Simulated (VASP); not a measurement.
**Te2Mo with AM05: from relaxation to properties**

How well does AM05 reproduce what experiment finds for Te2Mo? The cell is relaxed first, and properties follow on it. The steps: full relaxation (AM05), second relaxation, density, ELF and potential (AM05), bands along the symmetry lines (AM05), total and projected DOS (AM05), zone-centre phonons (AM05), volume scan with AM05 and fit for AM05. The start is a cell from a database of measured crystal structures.

Program: VASP 6.6.1. Level of theory: AM05, no spin polarisation; plane waves and PAW (Te, Mo_sv). Results are calculated unless marked as measured.

Experimental background.

For MoTe2, monoclinic 1T' (finely ground flux-grown powder, 300 K), “Possible topologically non-trivial superconducting order parameter in type-II Weyl semimetal Td-MoTe2” (2017, arxiv:1704.05185) gives, by X-ray pair distribution function refinement: lattice constant a (a of 1T' cell (P21/m)) 6.335 Å [from a PDF fit at 300 K, no uncertainty given]; lattice constant b (b of 1T' cell (P21/m)) 3.471 Å [from a PDF fit at 300 K, no uncertainty given]; lattice constant c (c of 1T' cell (P21/m), stacking direction) 13.853 Å [from a PDF fit at 300 K, no uncertainty given].

Report form: the programs' logs are mostly left out.

**1. Set-up**

Before any relaxation, the start is as follows. Symmetry: P2_1/m, No. 11, monoclinic system. Conventional cell: a = 6.330 Å, b = 3.469 Å, c = 13.860 Å, α = 90.00°, β = 93.92°, γ = 90.00°. Te has 3 Mo at 2.70 to 2.71 Å nearest. Nearest to Te lie 3 Mo at 2.79 to 2.82 Å. Nearest to Te lie 3 Mo at 2.70 Å. Te has 3 Mo at 2.79 to 2.81 Å nearest. Nearest to Mo lie 6 Te at 2.70 to 2.81 Å and 2 Mo at 2.90 Å. Nearest to Mo lie 6 Te at 2.70 to 2.82 Å and 2 Mo at 2.89 Å. Farther neighbours and most contacts between anions are not listed.

**2. Full relaxation (AM05)**

The start need not lie at this functional's minimum. ISIF = 3 frees volume, shape and positions, and EDIFFG sets the threshold on forces and stress at which the search stops. AM05 is built from the electron gas and the surface model, and does well on lattice constants.

Contents of INCAR:

```
SYSTEM = Te2Mo
PREC = Accurate
ENCUT = 400
EDIFF = 1E-06
NELM = 100
ISMEAR = 0
SIGMA = 0.05
LREAL = .FALSE.
ALGO = Normal
GGA = AM
NBANDS = 64
LASPH = .TRUE.
LORBIT = 11
LWAVE = .FALSE.
LCHARG = .FALSE.
KPAR = 8
IBRION = 2
NSW = 60
ISIF = 3
EDIFFG = -0.01
```

Contents of POSCAR:

```
Te2Mo
1.0
    6.3300000000      0.0000000000      0.0000000000
    0.0000000000      3.4690000000      0.0000000000
   -0.9467947088      0.0000000000     13.8276237937
Te Mo
8 4
Direct
    0.5568000000      0.7500000000      0.3516000000
    0.4432000000      0.2500000000      0.6484000000
    0.5888000000      0.2500000000      0.1045000000
    0.4112000000      0.7500000000      0.8955000000
    0.0970000000      0.7500000000      0.1486000000
    0.9030000000      0.2500000000      0.8514000000
    0.0563000000      0.2500000000      0.3955000000
    0.9437000000      0.7500000000      0.6045000000
    0.3181000000      0.7500000000      0.5066000000
    0.6819000000      0.2500000000      0.4934000000
    0.1833000000      0.2500000000      0.0074000000
    0.8167000000      0.7500000000      0.9926000000
```

Contents of KPOINTS:

```
Automatic mesh
0
Gamma
4 8 2
0 0 0
```

Potentials, in the order of the species: Te and Mo_sv (PBE family, release 64).

Run with:

```sh
$ mpirun -np 8 vasp_std
```

Elapsed: 14 min, on 8 MPI ranks of Intel Xeon 6975P-C (Granite Rapids), shared host; peak memory 4.4 GiB; 1.8 h of CPU time.

This run has no spin polarisation, although Mo can carry a moment. The k-mesh is coarse for a metal. The bonds form layers, held to each other by dispersion, which AM05 lacks, so the spacing between them is unreliable. The PAW data sets were made with PBE, which is usual practice but a small mismatch for other functionals. The run keeps the 4 symmetry operations of its start, so it cannot find a distortion of lower symmetry.

Relaxation path (22 of 33):

```tsv
step	energy less that of the first step (eV)	largest force (eV/Å)	pressure (GPa)	volume (Å³)
1	0.0000	0.2927	-1.76	303.64
3	-0.0343	0.1389	0.09	298.89
4	-0.0410	0.1163	0.07	298.94
6	-0.0452	0.1006	0.06	299.00
7	-0.0480	0.0640	0.06	299.46
9	-0.0503	0.0661	0.02	300.33
10	-0.0507	0.0735	-0.01	300.93
12	-0.0539	0.1046	0.18	302.63
13	-0.0550	0.1023	0.11	303.11
15	-0.0597	0.1395	-0.37	307.43
16	-0.0612	0.1216	-0.30	307.75
18	-0.0633	0.0638	-0.03	308.77
19	-0.0640	0.0566	0.01	308.76
21	-0.0645	0.0793	0.28	308.65
22	-0.0649	0.0548	0.17	308.69
24	-0.0658	0.0628	-0.08	309.72
25	-0.0663	0.0352	-0.06	309.82
27	-0.0669	0.0175	0.01	309.93
28	-0.0670	0.0136	0.05	309.82
30	-0.0671	0.0167	-0.01	310.00
31	-0.0671	0.0138	-0.01	310.05
33	-0.0672	0.0085	0.00	310.22
```

```tsv
cell as run	before	after	change
a (Å)	6.330	6.317	-0.2 %
b (Å)	3.469	3.396	-2.1 %
c (Å)	13.860	14.481	+4.5 %
β (°)	93.92	93.05	-0.9 %
volume (Å³/atom)	25.30	25.85	+2.2 %
```

The atoms that moved most (Å, as changes of fractional coordinates times the final cell):

```tsv
atom	dx	dy	dz	length
Te1	0.023	0.000	0.096	0.099
Te2	-0.023	0.000	-0.096	0.099
Te5	-0.008	0.000	-0.097	0.097
Te6	0.008	0.000	0.097	0.097
Te4	0.048	0.000	0.059	0.076
Te3	-0.048	0.000	-0.059	0.076
Te8	0.009	0.000	-0.058	0.058
Te7	-0.009	0.000	0.058	0.058
```

The relaxed structure:

```xyz
12
Lattice="6.3165 0.0000 0.0388 0.0000 3.3963 0.0000 -0.8596 0.0000 14.4552" Properties=species:S:1:pos:R:3 pbc="T T T"
Te    3.2379    2.5472    5.1999
Te    2.2190    0.8491    9.2940
Te    3.5815    0.8491    1.4747
Te    1.8755    2.5472   13.0193
Te    0.4772    2.5472    2.0551
Te    4.9798    0.8491   12.4389
Te    0.0068    0.8491    5.7770
Te    5.4502    2.5472    8.7170
Mo    1.5783    2.5472    7.3250
Mo    3.8786    0.8491    7.1690
Mo    1.1477    0.8491    0.0961
Mo    4.3092    2.5472   14.3979
```

Numbers from this step:

```yaml
electrons: 104
bands: 64
irreducible_k_points: 30
symmetry_operations: 4
free_energy_toten: -75.2494 eV
energy_at_zero_smearing: -75.2477 eV
fermi_energy: 7.806 eV
pressure: -0.003962 GPa
metallic: yes
scf_cycles_over_all_ionic_steps: 286
```

It ends with a largest force of 0.008 eV/Å and a pressure of 0.00 GPa. The volume lies +2.2 % from that of the database's start.

**3. Second relaxation**

A relaxation keeps the plane waves of the cell it began with, so it is repeated from the new cell, on a basis made for it.

INCAR is that of step 2.

Contents of POSCAR:

```
Te2Mo
1.0
    6.3165489331      0.0000000000      0.0387544946
    0.0000000000      3.3962642336      0.0000000000
   -0.8595933702      0.0000000000     14.4552206704
Te Mo
8 4
Direct
    0.5613602448      0.7500000000      0.3582216555
    0.4386397552      0.2500000000      0.6417783445
    0.5806705869      0.2500000000      0.1004590308
    0.4193294131      0.7500000000      0.8995409692
    0.0948600256      0.7500000000      0.1419163966
    0.9051399744      0.2500000000      0.8580836034
    0.0554386867      0.2500000000      0.3994976561
    0.9445613133      0.7500000000      0.6005023439
    0.3187128387      0.7500000000      0.5058837611
    0.6812871613      0.2500000000      0.4941162389
    0.1825428658      0.2500000000      0.0061589239
    0.8174571342      0.7500000000      0.9938410761
```

KPOINTS is that of step 2.

Run with:

```sh
$ mpirun -np 8 vasp_std
```

Run time: 5.3 min. Hardware: 8 MPI ranks; peak memory 4.5 GiB.

The steps of the relaxation:

```tsv
step	energy less that of the first step (eV)	largest force (eV/Å)	pressure (GPa)	volume (Å³)
1	0.0000	0.0089	0.02	310.22
2	-0.0001	0.0226	-0.02	310.35
3	-0.0001	0.0452	-0.07	310.50
4	-0.0001	0.0305	-0.04	310.40
5	-0.0002	0.0278	0.00	310.36
6	-0.0002	0.0221	0.06	310.26
7	-0.0003	0.0201	0.06	310.34
8	-0.0004	0.0160	0.06	310.58
9	-0.0006	0.0244	0.06	311.06
10	-0.0009	0.0244	-0.03	311.51
11	-0.0009	0.0250	-0.07	311.74
12	-0.0011	0.0130	-0.01	311.79
13	-0.0011	0.0135	0.00	311.80
14	-0.0011	0.0095	0.01	311.80
```

```tsv
cell as run	before	after	change
a (Å)	6.317	6.316	-0.0 %
b (Å)	3.396	3.393	-0.1 %
c (Å)	14.481	14.568	+0.6 %
β (°)	93.05	92.90	-0.2 %
volume (Å³/atom)	25.85	25.98	+0.5 %
```

The atoms that moved most (Å, as changes of fractional coordinates times the final cell):

```tsv
atom	dx	dy	dz	length
Te6	0.007	0.000	0.013	0.014
Te5	-0.007	0.000	-0.013	0.014
Te2	-0.003	0.000	-0.013	0.014
Te1	0.003	0.000	0.013	0.014
Te4	0.004	0.000	0.005	0.006
Te3	-0.004	0.000	-0.005	0.006
Te8	-0.003	0.000	-0.005	0.006
Te7	0.003	0.000	0.005	0.006
```

Final coordinates:

```xyz
12
Lattice="6.3158 0.0000 0.0458 0.0000 3.3930 0.0000 -0.8438 0.0000 14.5439" Properties=species:S:1:pos:R:3 pbc="T T T"
Te    3.2463    2.5448    5.2489
Te    2.2257    0.8483    9.3408
Te    3.5791    0.8483    1.4823
Te    1.8929    2.5448   13.1075
Te    0.4729    2.5448    2.0554
Te    4.9991    0.8483   12.5343
Te    0.0156    0.8483    5.8177
Te    5.4563    2.5448    8.7720
Mo    1.5846    2.5448    7.3709
Mo    3.8874    0.8483    7.2189
Mo    1.1491    0.8483    0.0970
Mo    4.3228    2.5448   14.4928
```

This step gave:

```
free energy (TOTEN)             : -75.2630 eV
energy at zero smearing         : -75.2616 eV
Fermi energy                    : 7.736 eV
pressure                        : 0.01493 GPa
SCF cycles over all ionic steps : 110
```

It ends with a largest force of 0.010 eV/Å and a pressure of 0.01 GPa.

**4. Density, ELF and potential (AM05)**

A single point on the relaxed cell gives a clean self-consistent state, with density, ELF and potential written out.

Changes to INCAR since step 3:

```diff
@@ -14,7 +14,5 @@
 LWAVE = .FALSE.
-LCHARG = .FALSE.
-KPAR = 8
-IBRION = 2
-NSW = 60
-ISIF = 3
-EDIFFG = -0.01
+LCHARG = .TRUE.
+ISIF = 2
+LELF = .TRUE.
+LVHAR = .TRUE.
```

Contents of POSCAR:

```
Te2Mo
1.0
    6.3158089958      0.0000000000      0.0458140639
    0.0000000000      3.3930325066      0.0000000000
   -0.8438417476      0.0000000000     14.5439346570
Te Mo
8 4
Direct
    0.5619767041      0.7500000000      0.3591310278
    0.4380232959      0.2500000000      0.6408689722
    0.5800541394      0.2500000000      0.1000884154
    0.4199458606      0.7500000000      0.8999115846
    0.0937121966      0.7500000000      0.1410302891
    0.9062878034      0.2500000000      0.8589697109
    0.0558958741      0.2500000000      0.3998327926
    0.9441041259      0.7500000000      0.6001672074
    0.3184674715      0.7500000000      0.5057988142
    0.6815325285      0.2500000000      0.4942011858
    0.1827589041      0.2500000000      0.0060925792
    0.8172410959      0.7500000000      0.9939074208
```

KPOINTS is that of step 3.

Run with:

```sh
$ mpirun -np 8 vasp_std
```

Elapsed: 41 s, on 8 MPI ranks; peak memory 1.7 GiB.

Numbers from this step:

| Quantity | Value |
| --- | --- |
| SCF cycles | 20 |
| free energy (TOTEN) | -75.2652 eV |
| energy at zero smearing | -75.2638 eV |
| pressure | 0.01664 GPa |

Valence electrons inside each PAW sphere by angular momentum. Sphere charges, by row:

```tsv
atom	s (e)	p (e)	d (e)	tot (e)
Te1	1.39	1.969	0.064	3.423
Te2	1.39	1.969	0.064	3.423
Te3	1.383	1.939	0.058	3.381
Te4	1.383	1.939	0.058	3.381
Te5	1.39	1.968	0.064	3.422
Te6	1.39	1.968	0.064	3.422
Te7	1.384	1.938	0.058	3.381
Te8	1.384	1.938	0.058	3.381
Mo9	2.281	6.17	4.001	12.45
Mo10	2.281	6.17	4.001	12.45
Mo11	2.281	6.17	4.001	12.45
Mo12	2.281	6.17	4.001	12.45
```

Valence density in the ac plane at fractional y = 0.250, with atoms of Te and Mo within 0.2 Å of it. It is the smooth field of the valence electrons, not physical close to the nuclei.

Values in e/Å³, 13 rows by 16 columns, each cell a mean:
```
0.4 1.1 2.5 2.7 1.4 0.4 0.2 0.1 0.1 0.1 0.1 0.1 0.2 0.3 0.3 0.4
0.5 0.4 0.2 0.1 0.1 0.1 0.1 0.1 0.1 0.1 0.1 0.2 0.4 0.4 0.0 0.2
0.3 0.2 0.1 0.0 0.0 0.0 0.0 0.0 0.0 0.0 0.1 0.1 0.3 0.4 0.4 0.4
0.0 0.0 0.0 0.0 0.1 0.2 0.3 0.3 0.3 0.2 0.1 0.0 0.0 0.1 0.1 0.1
0.1 0.1 0.1 0.1 0.3 0.5 0.1 0.0 0.4 0.5 0.3 0.1 0.1 0.1 0.1 0.1
0.1 0.1 0.1 0.1 0.2 0.4 0.4 0.4 0.5 0.6 0.9 1.0 0.6 0.3 0.2 0.2
0.3 0.3 0.3 0.2 0.2 0.2 0.2 0.2 0.5 2.3 5.7 6.2 3.4 0.8 0.3 0.3
0.1 0.0 0.4 0.5 0.2 0.1 0.1 0.1 0.2 0.4 0.8 0.8 0.4 0.3 0.5 0.5
0.4 0.4 0.4 0.2 0.1 0.1 0.1 0.1 0.1 0.1 0.1 0.1 0.1 0.1 0.2 0.4
0.1 0.1 0.1 0.0 0.0 0.0 0.0 0.0 0.0 0.0 0.0 0.0 0.0 0.0 0.0 0.0
0.1 0.1 0.1 0.1 0.1 0.0 0.1 0.2 0.3 0.3 0.3 0.2 0.1 0.0 0.0 0.0
0.2 0.2 0.3 0.3 0.2 0.2 0.3 0.5 0.3 0.0 0.2 0.5 0.3 0.1 0.1 0.1
0.4 1.8 4.5 5.1 2.9 0.7 0.4 0.4 0.4 0.3 0.4 0.3 0.2 0.2 0.2 0.2
```
Columns run along a (6.3 Å), rows up along c (14.6 Å). Atoms in or near the plane, at fractional coordinates: Te at (0.44, 0.64), Te at (0.58, 0.10), Te at (0.91, 0.86), Te at (0.06, 0.40), Mo at (0.68, 0.49), Mo at (0.18, 0.01).

ELF in the ac plane at fractional y = 0.250, with atoms of Te and Mo within 0.2 Å of it. It is the smooth field of the valence electrons, not physical close to the nuclei.

Ten even steps from '_' (0.01) to '@' (0.92), each cell a mean:
```
::==**####==::::........::::--====--
**==----::::----::..____::==**######
%%%%**--::::----::..__..--##%%##**##
@@@@##::__........____..++%%@@%%####
@@%%++..______________..==%%@@@@@@@@
**==..____..::------..__..==##%%%%%%
________--##@@@@@@@@%%++..____......
______::##@@@@@@@@@@@@%%==..________
..____::##%%%%****%%@@%%++......::..
..____::++########%%%%**--::::------
..____..--++******==--======::::--::
::::::--------==--::++##**##++::::::
########**==------::++##**##++--++##
##**##%%##==::::::..::--==--::++%%@@
####%%%%##--..__..::----::..::**%%%%
@@@@@@@@##::____..::::::::....==%%@@
@@@@%%##--________......______..++%%
::::..____________________________..
________________..--======::________
........______--##@@@@@@@@%%--______
::------::..--##@@@@@@@@@@@@++..____
::::--::....==%%@@##****%%%%++::....
..::==**++----##@@%%##%%%%##++::::::
::**##==****----++++++****++----==--
```
Columns run along a (6.3 Å), rows up along c (14.6 Å). Atoms in or near the plane, at fractional coordinates: Te at (0.44, 0.64), Te at (0.58, 0.10), Te at (0.91, 0.86), Te at (0.06, 0.40), Mo at (0.68, 0.49), Mo at (0.18, 0.01).

Electrostatic potential energy in the ac plane at fractional y = 0.250, with atoms of Te and Mo within 0.2 Å of it. With pseudopotentials it is smooth inside the atoms' cores, unlike the true potential.

Values in eV, 13 rows by 16 columns, each cell a mean:
```
 -7 -21 -34 -35 -24  -7   1   2   3   3   3   2   1  -2  -6  -6
-47  -8   0   2   3   2   2   2   2   3   2  -1 -22 -65 -80 -78
-15  -1   3   4   4   4   4   4   4   4   3   1  -8 -29 -41 -35
  4   4   4   3   2  -2 -10 -14  -8  -1   2   3   4   3   3   3
  2   3   3   1  -8 -50 -82 -85 -73 -26  -2   3   3   3   3   2
  2   3   3   2  -1 -10 -24 -27 -17 -10 -15 -16 -10  -2   1   2
 -5  -7  -3   0   1   2   2   0 -10 -41 -61 -63 -49 -19  -2  -1
-79 -81 -66 -20  -1   3   3   2   0  -7 -14 -14  -7  -2 -10 -51
-36 -36 -21  -3   2   3   3   2   2   1   2   3   3   2  -2 -18
  3   3   4   4   4   4   4   4   4   4   4   4   4   4   4   4
  2   2   2   3   3   3   3   0  -6 -11  -8  -1   2   3   4   3
  2   0  -2  -2   0   1  -3 -35 -77 -85 -79 -39  -4   2   3   3
 -7 -33 -53 -56 -43 -17  -2  -8 -23 -30 -22  -6   0   2   2   1
```
Columns run along a (6.3 Å; values clipped at the 3rd and 97th percentile), rows up along c (14.6 Å). Atoms in or near the plane, at fractional coordinates: Te at (0.44, 0.64), Te at (0.58, 0.10), Te at (0.91, 0.86), Te at (0.06, 0.40), Mo at (0.68, 0.49), Mo at (0.18, 0.01).

In this run the pressure is 0.02 GPa, small enough to go on.

**5. Bands along the symmetry lines (AM05)**

The mesh alone shows little of the dispersion and can miss band extrema, so KPOINTS_OPT adds a path through the symmetry points after the self-consistent cycle.

Contents of INCAR:

```
SYSTEM = Te2Mo
PREC = Accurate
ENCUT = 400
EDIFF = 1E-06
NELM = 100
ISMEAR = 0
SIGMA = 0.05
LREAL = .FALSE.
ALGO = Normal
GGA = AM
NBANDS = 80
LASPH = .TRUE.
LORBIT = 11
LWAVE = .FALSE.
LCHARG = .FALSE.
KPAR = 8
```

POSCAR is that of step 4.

KPOINTS is that of step 4.

Contents of KPOINTS_OPT:

```
Line mode
12
Line-mode
Reciprocal
  0.00000000   0.00000000   0.00000000 GAMMA
  0.00000000   0.00000000   0.50000000 Y

  0.00000000   0.00000000   0.50000000 Y
 -0.49027340   0.00000000   0.55731180 H

 -0.49027340   0.00000000   0.55731180 H
 -0.50000000   0.00000000   0.50000000 C

 -0.50000000   0.00000000   0.50000000 C
 -0.50000000   0.50000000   0.50000000 E

 -0.50000000   0.50000000   0.50000000 E
 -0.50972660   0.50000000   0.44268820 M1

 -0.50972660   0.50000000   0.44268820 M1
 -0.50000000   0.50000000   0.00000000 A

 -0.50000000   0.50000000   0.00000000 A
 -0.50000000   0.00000000   0.00000000 X

 -0.50000000   0.00000000   0.00000000 X
 -0.50972660   0.00000000   0.44268820 H1

 -0.49027340   0.50000000   0.55731180 M
  0.00000000   0.50000000   0.50000000 D

  0.00000000   0.50000000   0.50000000 D
  0.00000000   0.50000000   0.00000000 Z

  0.00000000   0.00000000   0.50000000 Y
  0.00000000   0.50000000   0.50000000 D
```

Run with:

```sh
$ mpirun -np 8 vasp_std
```

Wall time 2.5 min (8 MPI ranks); peak memory 6.5 GiB; 20 min of CPU time.

Spin-orbit coupling is off here; with elements this heavy it splits and shifts levels by tenths of an eV or more.

Numbers from this step:

```yaml
scf_cycles: 17
bands: 80
pressure: 0.01128 GPa
```

The electronic bands at the labelled points (eV, zero at the Fermi level; # counts the bands kept):

```tsv
point	#25	#26	#27	#28	#29	#30	#31	#32
Γ	-0.40	-0.14	0.29	0.43	0.48	0.68	1.21	1.24
0.45 of the way	-0.33	-0.15	0.31	0.41	0.49	0.64	1.22	1.24
Y	-0.21	-0.21	0.36	0.36	0.53	0.57	1.22	1.24
0.55 of the way	-0.42	-0.34	-0.16	-0.15	0.18	0.22	1.30	1.32
H	-0.70	-0.60	-0.58	-0.56	-0.04	-0.01	1.31	1.35
0.45 of the way	-0.70	-0.60	-0.59	-0.56	-0.04	-0.01	1.31	1.35
C	-0.70	-0.60	-0.59	-0.56	-0.04	-0.01	1.31	1.35
0.55 of the way	-1.13	-1.10	-0.85	-0.80	0.41	0.45	0.88	0.92
E	-0.97	-0.97	-0.92	-0.92	1.18	1.18	1.21	1.21
0.55 of the way	-0.97	-0.97	-0.92	-0.92	1.18	1.18	1.21	1.21
M1	-0.97	-0.97	-0.92	-0.92	1.18	1.18	1.21	1.21
0.55 of the way	-0.97	-0.97	-0.92	-0.92	1.18	1.18	1.22	1.22
A	-0.97	-0.97	-0.92	-0.92	1.18	1.18	1.23	1.23
0.45 of the way	-1.08	-1.07	-0.86	-0.85	0.39	0.43	0.94	0.94
X	-0.70	-0.70	-0.59	-0.56	-0.05	-0.03	1.33	1.33
0.45 of the way	-0.70	-0.66	-0.59	-0.56	-0.05	-0.02	1.32	1.34
H1	-0.70	-0.60	-0.58	-0.56	-0.04	-0.01	1.31	1.35
jump to M	-0.97	-0.97	-0.92	-0.92	1.18	1.18	1.21	1.21
0.55 of the way	-1.35	-1.35	-1.31	-1.31	1.21	1.21	1.24	1.24
D	-1.51	-1.51	-1.47	-1.47	1.13	1.13	1.25	1.25
0.55 of the way	-1.48	-1.48	-1.47	-1.47	1.13	1.13	1.24	1.24
Z	-1.48	-1.48	-1.46	-1.46	1.13	1.13	1.23	1.23
jump to Y	-0.21	-0.21	0.36	0.36	0.53	0.57	1.22	1.24
0.45 of the way	-0.95	-0.94	-0.23	-0.22	0.06	0.09	1.11	1.12
D	-1.51	-1.51	-1.47	-1.47	1.13	1.13	1.25	1.25
```

Of the projections kept (Te, Mo), the largest for each band there; the rest of the weight can lie on other orbitals:

```tsv
point	#25	#26	#27	#28	#29	#30	#31	#32
Γ	Mo 0.68	Te 0.70	Te 0.64	Te 0.72	Mo 0.92	Mo 0.88	Mo 0.78	Mo 0.81
Y	Mo 0.54	Mo 0.55	Te 0.68	Te 0.69	Mo 0.91	Mo 0.90	Mo 0.80	Mo 0.80
H	Mo 0.88	Mo 0.55	Mo 0.51	Mo 0.51	Mo 0.91	Mo 0.89	Te 0.89	Te 0.89
C	Mo 0.54	Mo 0.55	Mo 0.51	Mo 0.51	Mo 0.91	Mo 0.89	Te 0.89	Te 0.90
E	Mo 0.59	Mo 0.59	Mo 0.57	Mo 0.57	Mo 0.88	Mo 0.88	Mo 0.88	Mo 0.88
M1	Mo 0.59	Mo 0.59	Mo 0.57	Mo 0.57	Mo 0.88	Mo 0.88	Mo 0.88	Mo 0.88
```

There is no gap at this level.

[end of part 1 of 2]

[Lines on the potential files, build, host, timing and source positions are cut from VASP's logs without a mark.]

[Logs are printed without paths, hosts, clocks, repeated set-up lines and the standing remarks that a program may print on its own settings, such as how far it seeks lower states.]

[Hosts, paths, dates, database ids (printed as entryN), source tags and the programs' standing remarks are cut or masked in the printed files.]

[A measured line is paired with the nearest computed mode of its activity, which favours agreement.]

[In band tables of VASP the shares of atoms and orbitals are scaled to a sum of 1 inside the atoms' spheres.]
